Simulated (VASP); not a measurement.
# LaIn (Pm-3m) in VASP: notebook

The runs below take LaIn through single point, with PBEsol.

Program: VASP 6.6.1. These are calculated values, not measurements. Logs are shortened: lines on timing, memory, paths and dates and some standing lists are left out, and cuts for length are marked.

### Step 1. The cell of the first run

It takes space group Pm-3m (No. 221, cubic). Conventional cell: a = 3.846 Å, b = 3.846 Å, c = 3.846 Å, α = 90.00°, β = 90.00°, γ = 90.00°. La (site symmetry m-3m) has 8 In at 3.33 Å and 6 La at 3.85 Å within 4.4 Å. Within 4.4 Å of In (site symmetry m-3m) lie 8 La at 3.33 Å and 6 In at 3.85 Å.

### Step 2. Single point, PBEsol

INCAR

```
  PREC = Accurate
  ENCUT = 520
  EDIFF = 1E-6
  ISMEAR = -1
  SIGMA = 0.05
  LREAL = F
  LASPH = T
  NELM = 100
  ALGO = Normal
  ISIF = 2
  LWAVE = F
  LCHARG = F
  GGA = PS
  NBANDS = 19
```

KPOINTS

```
regular mesh
0
Gamma
  6 6 6
```

POSCAR

```
LaIn
1.0
    3.8456911082      0.0000000000      0.0000000000
    0.0000000000      3.8456911082      0.0000000000
    0.0000000000      0.0000000000      3.8456911082
La In
1 1
Direct
    0.5000000000      0.5000000000      0.5000000000
    0.0000000000      0.0000000000      0.0000000000
```

Potentials or basis: VASP PAW PBE potentials, release 64 (La, In_d).

On the command line:

```console
$ cat potpaw_PBE.64/La/POTCAR potpaw_PBE.64/In_d/POTCAR > POTCAR
$ mpirun -np 1 vasp_std > vasp.out
```

OUTCAR:

```text
PREC = Accurate
   ENCUT = 520
   EDIFF = 1E-6
   ISMEAR = -1
   LREAL = F
   LASPH = T
   NELM = 100
   ISIF = 2
   GGA = PS

 ion  position               nearest neighbor table
   1  0.500  0.500  0.500-   2 3.33   2 3.33   2 3.33   2 3.33   2 3.33   2 3.33   2 3.33   2 3.33

   2  0.000  0.000  0.000-   1 3.33   1 3.33   1 3.33   1 3.33   1 3.33   1 3.33   1 3.33   1 3.33

  LATTYP: Found a simple cubic cell.
 ALAT       =     3.8456911082

  Lattice vectors:

 A1 = (   3.8456911082,   0.0000000000,   0.0000000000)
 A2 = (   0.0000000000,   3.8456911082,   0.0000000000)
 A3 = (   0.0000000000,   0.0000000000,   3.8456911082)

Analysis of symmetry for initial positions (statically):
=====================================================================
 Subroutine PRICEL returns:
 Original cell was already a primitive cell.

 Routine SETGRP: Setting up the symmetry group for a
 simple cubic supercell.

 Subroutine GETGRP returns: Found 48 space group operations
 (whereof 48 operations were pure point group operations)
 out of a pool of 48 trial point group operations.

The static configuration has the point symmetry O_h .

Analysis of symmetry for dynamics (positions and initial velocities):
=====================================================================
 Subroutine PRICEL returns:
 Original cell was already a primitive cell.

 Routine SETGRP: Setting up the symmetry group for a
 simple cubic supercell.

 Subroutine GETGRP returns: Found 48 space group operations
 (whereof 48 operations were pure point group operations)
 out of a pool of 48 trial point group operations.

The dynamic configuration has the point symmetry O_h .

 Subroutine INISYM returns: Found 48 space group operations
 (whereof 48 operations are pure point group operations),
 and found     1 'primitive' translations

----------------------------------------------------------------------------------------

                                     Primitive cell

  volume of cell :      56.8752

  direct lattice vectors                    reciprocal lattice vectors
     3.845691108  0.000000000  0.000000000     0.260031285  0.000000000  0.000000000
     0.000000000  3.845691108  0.000000000     0.000000000  0.260031285  0.000000000
     0.000000000  0.000000000  3.845691108     0.000000000  0.000000000  0.260031285

  length of vectors
     3.845691108  3.845691108  3.845691108     0.260031285  0.260031285  0.260031285

  position of ions in fractional coordinates (direct lattice)
     0.500000000  0.500000000  0.500000000
     0.000000000  0.000000000  0.000000000

  ion indices of the primitive-cell ions
   primitive index   ion index
                 1           1
                 2           2

----------------------------------------------------------------------------------------

 KPOINTS: regular mesh

Automatic generation of k-mesh.
 Grid dimensions read from file:
 generate k-points for:    6    6    6

 Generating k-lattice:

  Cartesian coordinates                     Fractional coordinates (reciprocal lattice)
     0.043338547  0.000000000  0.000000000     0.166666667  0.000000000  0.000000000
     0.000000000  0.043338547  0.000000000     0.000000000  0.166666667  0.000000000
     0.000000000  0.000000000  0.043338547     0.000000000  0.000000000  0.166666667

  Length of vectors
     0.043338547  0.043338547  0.043338547

  Shift w.r.t. Gamma in fractional coordinates (k-lattice)
     0.000000000  0.000000000  0.000000000

 Subroutine IBZKPT returns following result:
 ===========================================

 Found     20 irreducible k-points:

 Following reciprocal coordinates:
            Coordinates               Weight
  0.000000  0.000000  0.000000      1.000000
  0.166667  0.000000  0.000000      6.000000
  0.333333  0.000000  0.000000      6.000000
  0.500000  0.000000  0.000000      3.000000
  0.166667  0.166667  0.000000     12.000000
  0.333333  0.166667  0.000000     24.000000
[... 12 lines left out ...]
  0.500000  0.500000  0.333333      6.000000
  0.500000  0.500000  0.500000      1.000000
   k-points           NKPTS =     20   k-points in BZ     NKDIM =     20   number of bands    NBANDS=     19
   number of dos      NEDOS =    301   number of ions     NIONS =      2
   total plane-waves  NPLWV =  27000
   dimension x,y,z NGX =    30 NGY =   30 NGZ =   30
   dimension x,y,z NGXF=    60 NGYF=   60 NGZF=   60
   ions per type =               1   1
   NGX,Y,Z   is equivalent  to a cutoff of  12.97, 12.97, 12.97 a.u.
   NGXF,Y,Z  is equivalent  to a cutoff of  25.94, 25.94, 25.94 a.u.
 SYSTEM =  unknown system
   PREC   = accura    normal or accurate (medium, high low for compatibility)
   ISTART =      0    job   : 0-new  1-cont  2-samecut
   ICHARG =      2    charge: 1-file 2-atom 10-const
   ISPIN  =      1    spin polarized calculation?
   LNONCOLLINEAR =      F non collinear calculations
   LSORBIT =      F    spin-orbit coupling
   LASPH  =      T    aspherical Exc in radial PAW
   ENCUT  =  520.0 eV  38.22 Ry    6.18 a.u.   7.15  7.15  7.15*2*pi/ulx,y,z
   NELM   =    100;   NELMIN=  2; NELMDL= -5     # of ELM steps
   EDIFF  = 0.1E-05   stopping-criterion for ELM
   LREAL  =      F    real-space projection
   EDIFFG = 0.1E-04   stopping-criterion for IOM
   NSW    =      0    number of steps for IOM
   IBRION =     -1    ionic relax: 0-MD 1-quasi-New 2-CG
   NFREE  =      0    steps in history (QN), initial steepest desc. (CG)
   ISIF   =      2    stress and relaxation
   ISYM   =      2    0-nonsym 1-usesym 2-fastsym
   POTIM  = 0.5000    time-step for ionic-motion
   TEBEG  =    0.0;   TEEND  =   0.0 temperature during run
   PSTRESS=    0.0 pullay stress
   NELECT =      24.0000    total number of electrons
   NUPDOWN=      -1.0000    fix difference up-down
   EMIN   =  10.00;   EMAX   =-10.00  energy-range for DOS
   EFERMI =   0.00;   METHOD = LEGACY
   ISMEAR =    -1;   SIGMA  =   0.05  broadening in eV -4-tet -1-fermi 0-gaus
   EFERMI_NEDOS =   21; number of points for ismear=-14 and -15
   IALGO  =     38    algorithm
   IMIX   =      4    mixing-type and parameters
     AMIX     =   0.40;   BMIX     =  1.00
     AMIX_MAG =   1.60;   BMIX_MAG =  1.00
  volume/ion in A,a.u.               =      28.44       191.91
  Fermi-wavevector in a.u.,A,eV,Ry     =   1.227922  2.320436 20.514768  1.507793
  Thomas-Fermi vector in A             =   2.362867
   LORBIT       =      0    0 simple, 1 ext, 2 COOP (PROOUT), +10 PAW based schemes
   GGA     = PS    functional components
   LHFCALC =     F    Hartree Fock is set to
   AEXX    =    0.0000 exact exchange contribution
   IVDW    =     0    specifies the selected vdW correction
   LEPSILON=     F    determine dielectric tensor
   LRPA    =     F    only Hartree local field effects (RPA)
 non-spin polarized calculation
  energy-cutoff  :      520.00
  volume of cell :       56.88
 maximum number of plane-waves:      1568
 NGX is ok and might be reduce to    30
   NGX = 15   NGY = 15   NGZ = 15

 number of electron      23.9999986 magnetization

 Free energy of the ion-electron system (eV)
  ---------------------------------------------------
  ext. energy  EPLUGINS =         0.00000000
  ---------------------------------------------------
  free energy    TOTEN  =        -9.36247588 eV

  energy without entropy =       -9.35227752  energy(sigma->0) =       -9.35737670

 E-fermi :   8.6269     XC(G=0): -10.4582

 val. band max:        8.5655916994   @ k =   0.5000   0.0000   0.0000
 cond. band min:       8.6538537007   @ k =   0.5000   0.3333   0.3333
 fundamental gap:      0.0882620013
 Fermi energy:         8.6268716107

 k-point     1 :       0.0000    0.0000    0.0000
  band No.  band energies     occupation
      1     -24.0898      2.00000
      2      -7.5549      2.00000
      3      -7.5549      2.00000
      4      -7.5549      2.00000
      5      -5.5751      2.00000
      6      -5.5751      2.00000
[... 11 lines left out ...]
     18      10.6307      0.00000
     19      10.8609      0.00000

 k-point     2 :       0.1667    0.0000    0.0000
  band No.  band energies     occupation
      1     -24.0764      2.00000
      2      -7.7587      2.00000
      3      -7.5556      2.00000
      4      -7.5556      2.00000
      5      -5.5719      2.00000
      6      -5.5375      2.00000
[... 11 lines left out ...]
     18      10.6429      0.00000
     19      10.8495      0.00000

 k-point     3 :       0.3333    0.0000    0.0000
  band No.  band energies     occupation
      1     -24.0494      2.00000
      2      -8.1314      2.00000
      3      -7.5571      2.00000
      4      -7.5571      2.00000
      5      -5.5657      2.00000
      6      -5.5096      2.00000
[... 11 lines left out ...]
     18      10.6838      0.00000
     19      10.8274      0.00000

 k-point     4 :       0.5000    0.0000    0.0000
  band No.  band energies     occupation
      1     -24.0358      2.00000
      2      -8.3038      2.00000
      3      -7.5580      2.00000
      4      -7.5580      2.00000
      5      -5.5626      2.00000
      6      -5.5081      2.00000
[... 11 lines left out ...]
     18      10.7064      0.00000
     19      10.8179      0.00000

 k-point     5 :       0.1667    0.1667    0.0000
  band No.  band energies     occupation
      1     -24.0633      2.00000
      2      -7.7759      2.00000
      3      -7.7140      2.00000
      4      -7.5476      2.00000
      5      -5.5555      2.00000
      6      -5.5239      2.00000
[... 11 lines left out ...]
     18      10.6824      0.00000
     19      10.8380      0.00000
[... 246 lines left out ...]
      2      -7.9992      2.00000
      3      -7.9992      2.00000
      4      -7.9726      2.00000
      5      -5.5409      2.00000
      6      -5.4589      2.00000
[... 11 lines left out ...]
     18      10.9338      0.00000
     19      10.9338      0.00000

 k-point    18 :       0.5000    0.3333    0.3333
  band No.  band energies     occupation
      1     -23.9611      2.00000
      2      -8.1447      2.00000
      3      -7.9988      2.00000
      4      -7.9567      2.00000
      5      -5.5084      2.00000
      6      -5.4709      2.00000
[... 11 lines left out ...]
     18      10.8999      0.00000
     19      10.9551      0.00000

 k-point    19 :       0.5000    0.5000    0.3333
  band No.  band energies     occupation
      1     -23.9485      2.00000
      2      -8.1345      2.00000
      3      -8.1345      2.00000
      4      -7.9733      2.00000
      5      -5.4404      2.00000
      6      -5.4404      2.00000
[... 11 lines left out ...]
     18      10.9147      0.00000
     19      10.9391      0.00000

 k-point    20 :       0.5000    0.5000    0.5000
  band No.  band energies     occupation
      1     -23.9359      2.00000
      2      -8.1353      2.00000
      3      -8.1353      2.00000
      4      -8.1353      2.00000
      5      -5.4008      2.00000
      6      -5.4008      2.00000
[... 11 lines left out ...]
     18      10.9269      0.00000
     19      10.9269      0.00000

------------------------ aborting loop because EDIFF is reached ----------------------------------------

  FORCE on cell =-STRESS in cart. coord.  units (eV):
  Direction    XX          YY          ZZ          XY          YZ          ZX
  --------------------------------------------------------------------------------------
  -------------------------------------------------------------------------------------
  Total        0.7711585      0.7711585      0.7711585      0.0000000      0.0000000      0.0000000
  in kB       21.7235619     21.7235619     21.7235619      0.0000000      0.0000000      0.0000000
  external PRESSURE =      21.7235619 kB  Pullay stress =       0.0000000 kB

 VOLUME and BASIS-vectors are now :
 -----------------------------------------------------------------------------
  energy-cutoff  :      520.00
  volume of cell :       56.88
      direct lattice vectors                 reciprocal lattice vectors
     3.845691108  0.000000000  0.000000000     0.260031285  0.000000000  0.000000000
     0.000000000  3.845691108  0.000000000     0.000000000  0.260031285  0.000000000
     0.000000000  0.000000000  3.845691108     0.000000000  0.000000000  0.260031285

 POSITION                                       TOTAL-FORCE (eV/Angst)
 -----------------------------------------------------------------------------------
      1.92285      1.92285      1.92285         0.000000      0.000000      0.000000
      0.00000      0.00000      0.00000         0.000000      0.000000      0.000000
 -----------------------------------------------------------------------------------
    total drift:                                0.000000     -0.000000     -0.000000

  FREE ENERGIE OF THE ION-ELECTRON SYSTEM (eV)
  ---------------------------------------------------
  free  energy   TOTEN  =        -9.3624758757 eV

  energy  without entropy=       -9.3522775182  energy(sigma->0) =       -9.35737670
```

It took 26 s on 1 thread of Intel Xeon Platinum 8259CL at 2.50GHz (Skylake/Cascade Lake), shared host; peak memory 0.19 GiB.

What came out:

| Item | Value |
| --- | --- |
| Free energy | -9.3625 eV |
| Pressure | 2.2 GPa |
| Band gap on the k mesh | zero (bands 12 and 13 overlap by 2.79 eV) |

Caveat: the PAW data sets were made with another functional, which shifts forces and pressure a little; spin-orbit coupling is left out, which moves the levels of the heavy elements.

### Step 3. Single point, PBEsol

This run uses another cell than the first one, of 29.26 Å³/atom.

INCAR

```
SYSTEM = LaIn
PREC = Accurate
ENCUT = 520
EDIFF = 1E-6
ISMEAR = -1
SIGMA = 0.05
LREAL = .False.
LASPH = .True.
NELM = 100
ALGO = Normal
ISIF = 2
LWAVE = .False.
LCHARG = .False.
GGA = PS
NBANDS = 19
```

KPOINTS

```
Automatic mesh
0
Gamma
  6 6 6
  0 0 0
```

POSCAR

```
LaIn
1.0
    3.8824942163      0.0000000000      0.0000000000
    0.0000000000      3.8824942163      0.0000000000
    0.0000000000      0.0000000000      3.8824942163
La In
1 1
Direct
    0.5000000000      0.5000000000      0.5000000000
    0.0000000000      0.0000000000      0.0000000000
```

Potentials or basis: VASP PAW PBE potentials, release 64 (La, In_d).

On the command line:

```console
$ cat potpaw_PBE.64/La/POTCAR potpaw_PBE.64/In_d/POTCAR > POTCAR
$ mpirun -np 1 vasp_std > vasp.out
```

Wall time 28 s (1 thread of Intel Xeon Platinum 8259CL at 2.50GHz (Skylake/Cascade Lake), shared host); peak memory 0.19 GiB.

The run converged. Its results:

```
Free energy            : -9.3762 eV
Pressure               : 0.5 GPa
Band gap on the k mesh : zero (bands 12 and 13 overlap by 2.69 eV)
```

Levels at points of the mesh, in eV from the Fermi level:
```
           k point  band 9  band 10  band 11  band 12  band 13  band 14  band 15  band 16
(0.00, 0.00, 0.00)  -14.11    -7.14    -0.52    -0.52     1.58     1.58     1.58     1.94
(0.50, 0.00, 0.00)  -14.04    -4.80    -3.20    -0.02     0.55     0.55     1.63     1.86
(0.50, 0.50, 0.00)  -14.01    -5.32    -0.44    -0.44     0.03     1.63     1.89     1.89
(0.50, 0.50, 0.50)  -14.00    -3.09    -2.58    -2.58    -2.58     1.96     1.96     1.96
```

Caveat: the PAW data sets were made with another functional, which shifts forces and pressure a little; spin-orbit coupling is left out, which moves the levels of the heavy elements.

### Step 4. Single point, PBEsol

This run uses another cell than the first one, of 30.09 Å³/atom.

INCAR

```
PREC = Accurate
ENCUT = 520
EDIFF = 1E-7
ISMEAR = -1
SIGMA = 0.05
LREAL = F
LASPH = T
NELM = 100
ALGO = Normal
ISIF = 2
LWAVE = F
LCHARG = T
GGA = PS
LELF = T
LVHAR = T
NBANDS = 19
```

KPOINTS

```
Automatic mesh
0
Gamma
  6 6 6
```

POSCAR

```
LaIn
1.0
    3.9186125156      0.0000000000      0.0000000000
    0.0000000000      3.9186125156      0.0000000000
    0.0000000000      0.0000000000      3.9186125156
La In
1 1
Direct
    0.5000000000      0.5000000000      0.5000000000
    0.0000000000      0.0000000000      0.0000000000
```

On the command line:

```console
$ cat potpaw_PBE.64/La/POTCAR potpaw_PBE.64/In_d/POTCAR > POTCAR
$ mpirun -np 1 vasp_std > vasp.out
```

It took 29 s on 1 thread of Intel Xeon Platinum 8259CL at 2.50GHz (Skylake/Cascade Lake), shared host; peak memory 0.18 GiB.

The run converged. Its results:

```
Free energy            : -9.3737 eV
Pressure               : -1.0 GPa
Band gap on the k mesh : zero (bands 12 and 13 overlap by 2.61 eV)
```

Levels at points of the mesh, in eV from the Fermi level:
```tsv
k point	band 10	band 11	band 12	band 13	band 14	band 15
(0.00, 0.00, 0.00)	-7.05	-0.48	-0.48	1.52	1.52	1.52
(0.50, 0.00, 0.00)	-4.81	-3.15	0.01	0.55	0.55	1.59
(0.50, 0.50, 0.00)	-5.24	-0.46	-0.46	0.02	1.58	1.82
(0.50, 0.50, 0.50)	-3.11	-2.49	-2.49	-2.49	1.89	1.89
```

Caveat: the PAW data sets were made with another functional, which shifts forces and pressure a little; spin-orbit coupling is left out, which moves the levels of the heavy elements.

### Step 5. Summary

```csv
cell,gap on the mesh (eV),pressure (GPa)
"a = 3.846 Å, 2 atoms",none,2.2
"a = 3.882 Å, 2 atoms",none,0.5
"a = 3.919 Å, 2 atoms",none,-1.0
```

Alike in all rows: task single point; level PBEsol; potentials or basis VASP PAW PBE potentials, release 64 (La, In_d); no spin polarisation; k mesh 6 × 6 × 6; cutoff (eV) 520; smearing fermi-dirac 0.05 eV.

Caveats: the PAW data sets were made with another functional, which shifts forces and pressure a little; spin-orbit coupling is left out, which moves the levels of the heavy elements.

Total energies depend on the potentials used, so only differences within one code and one set of settings carry meaning.
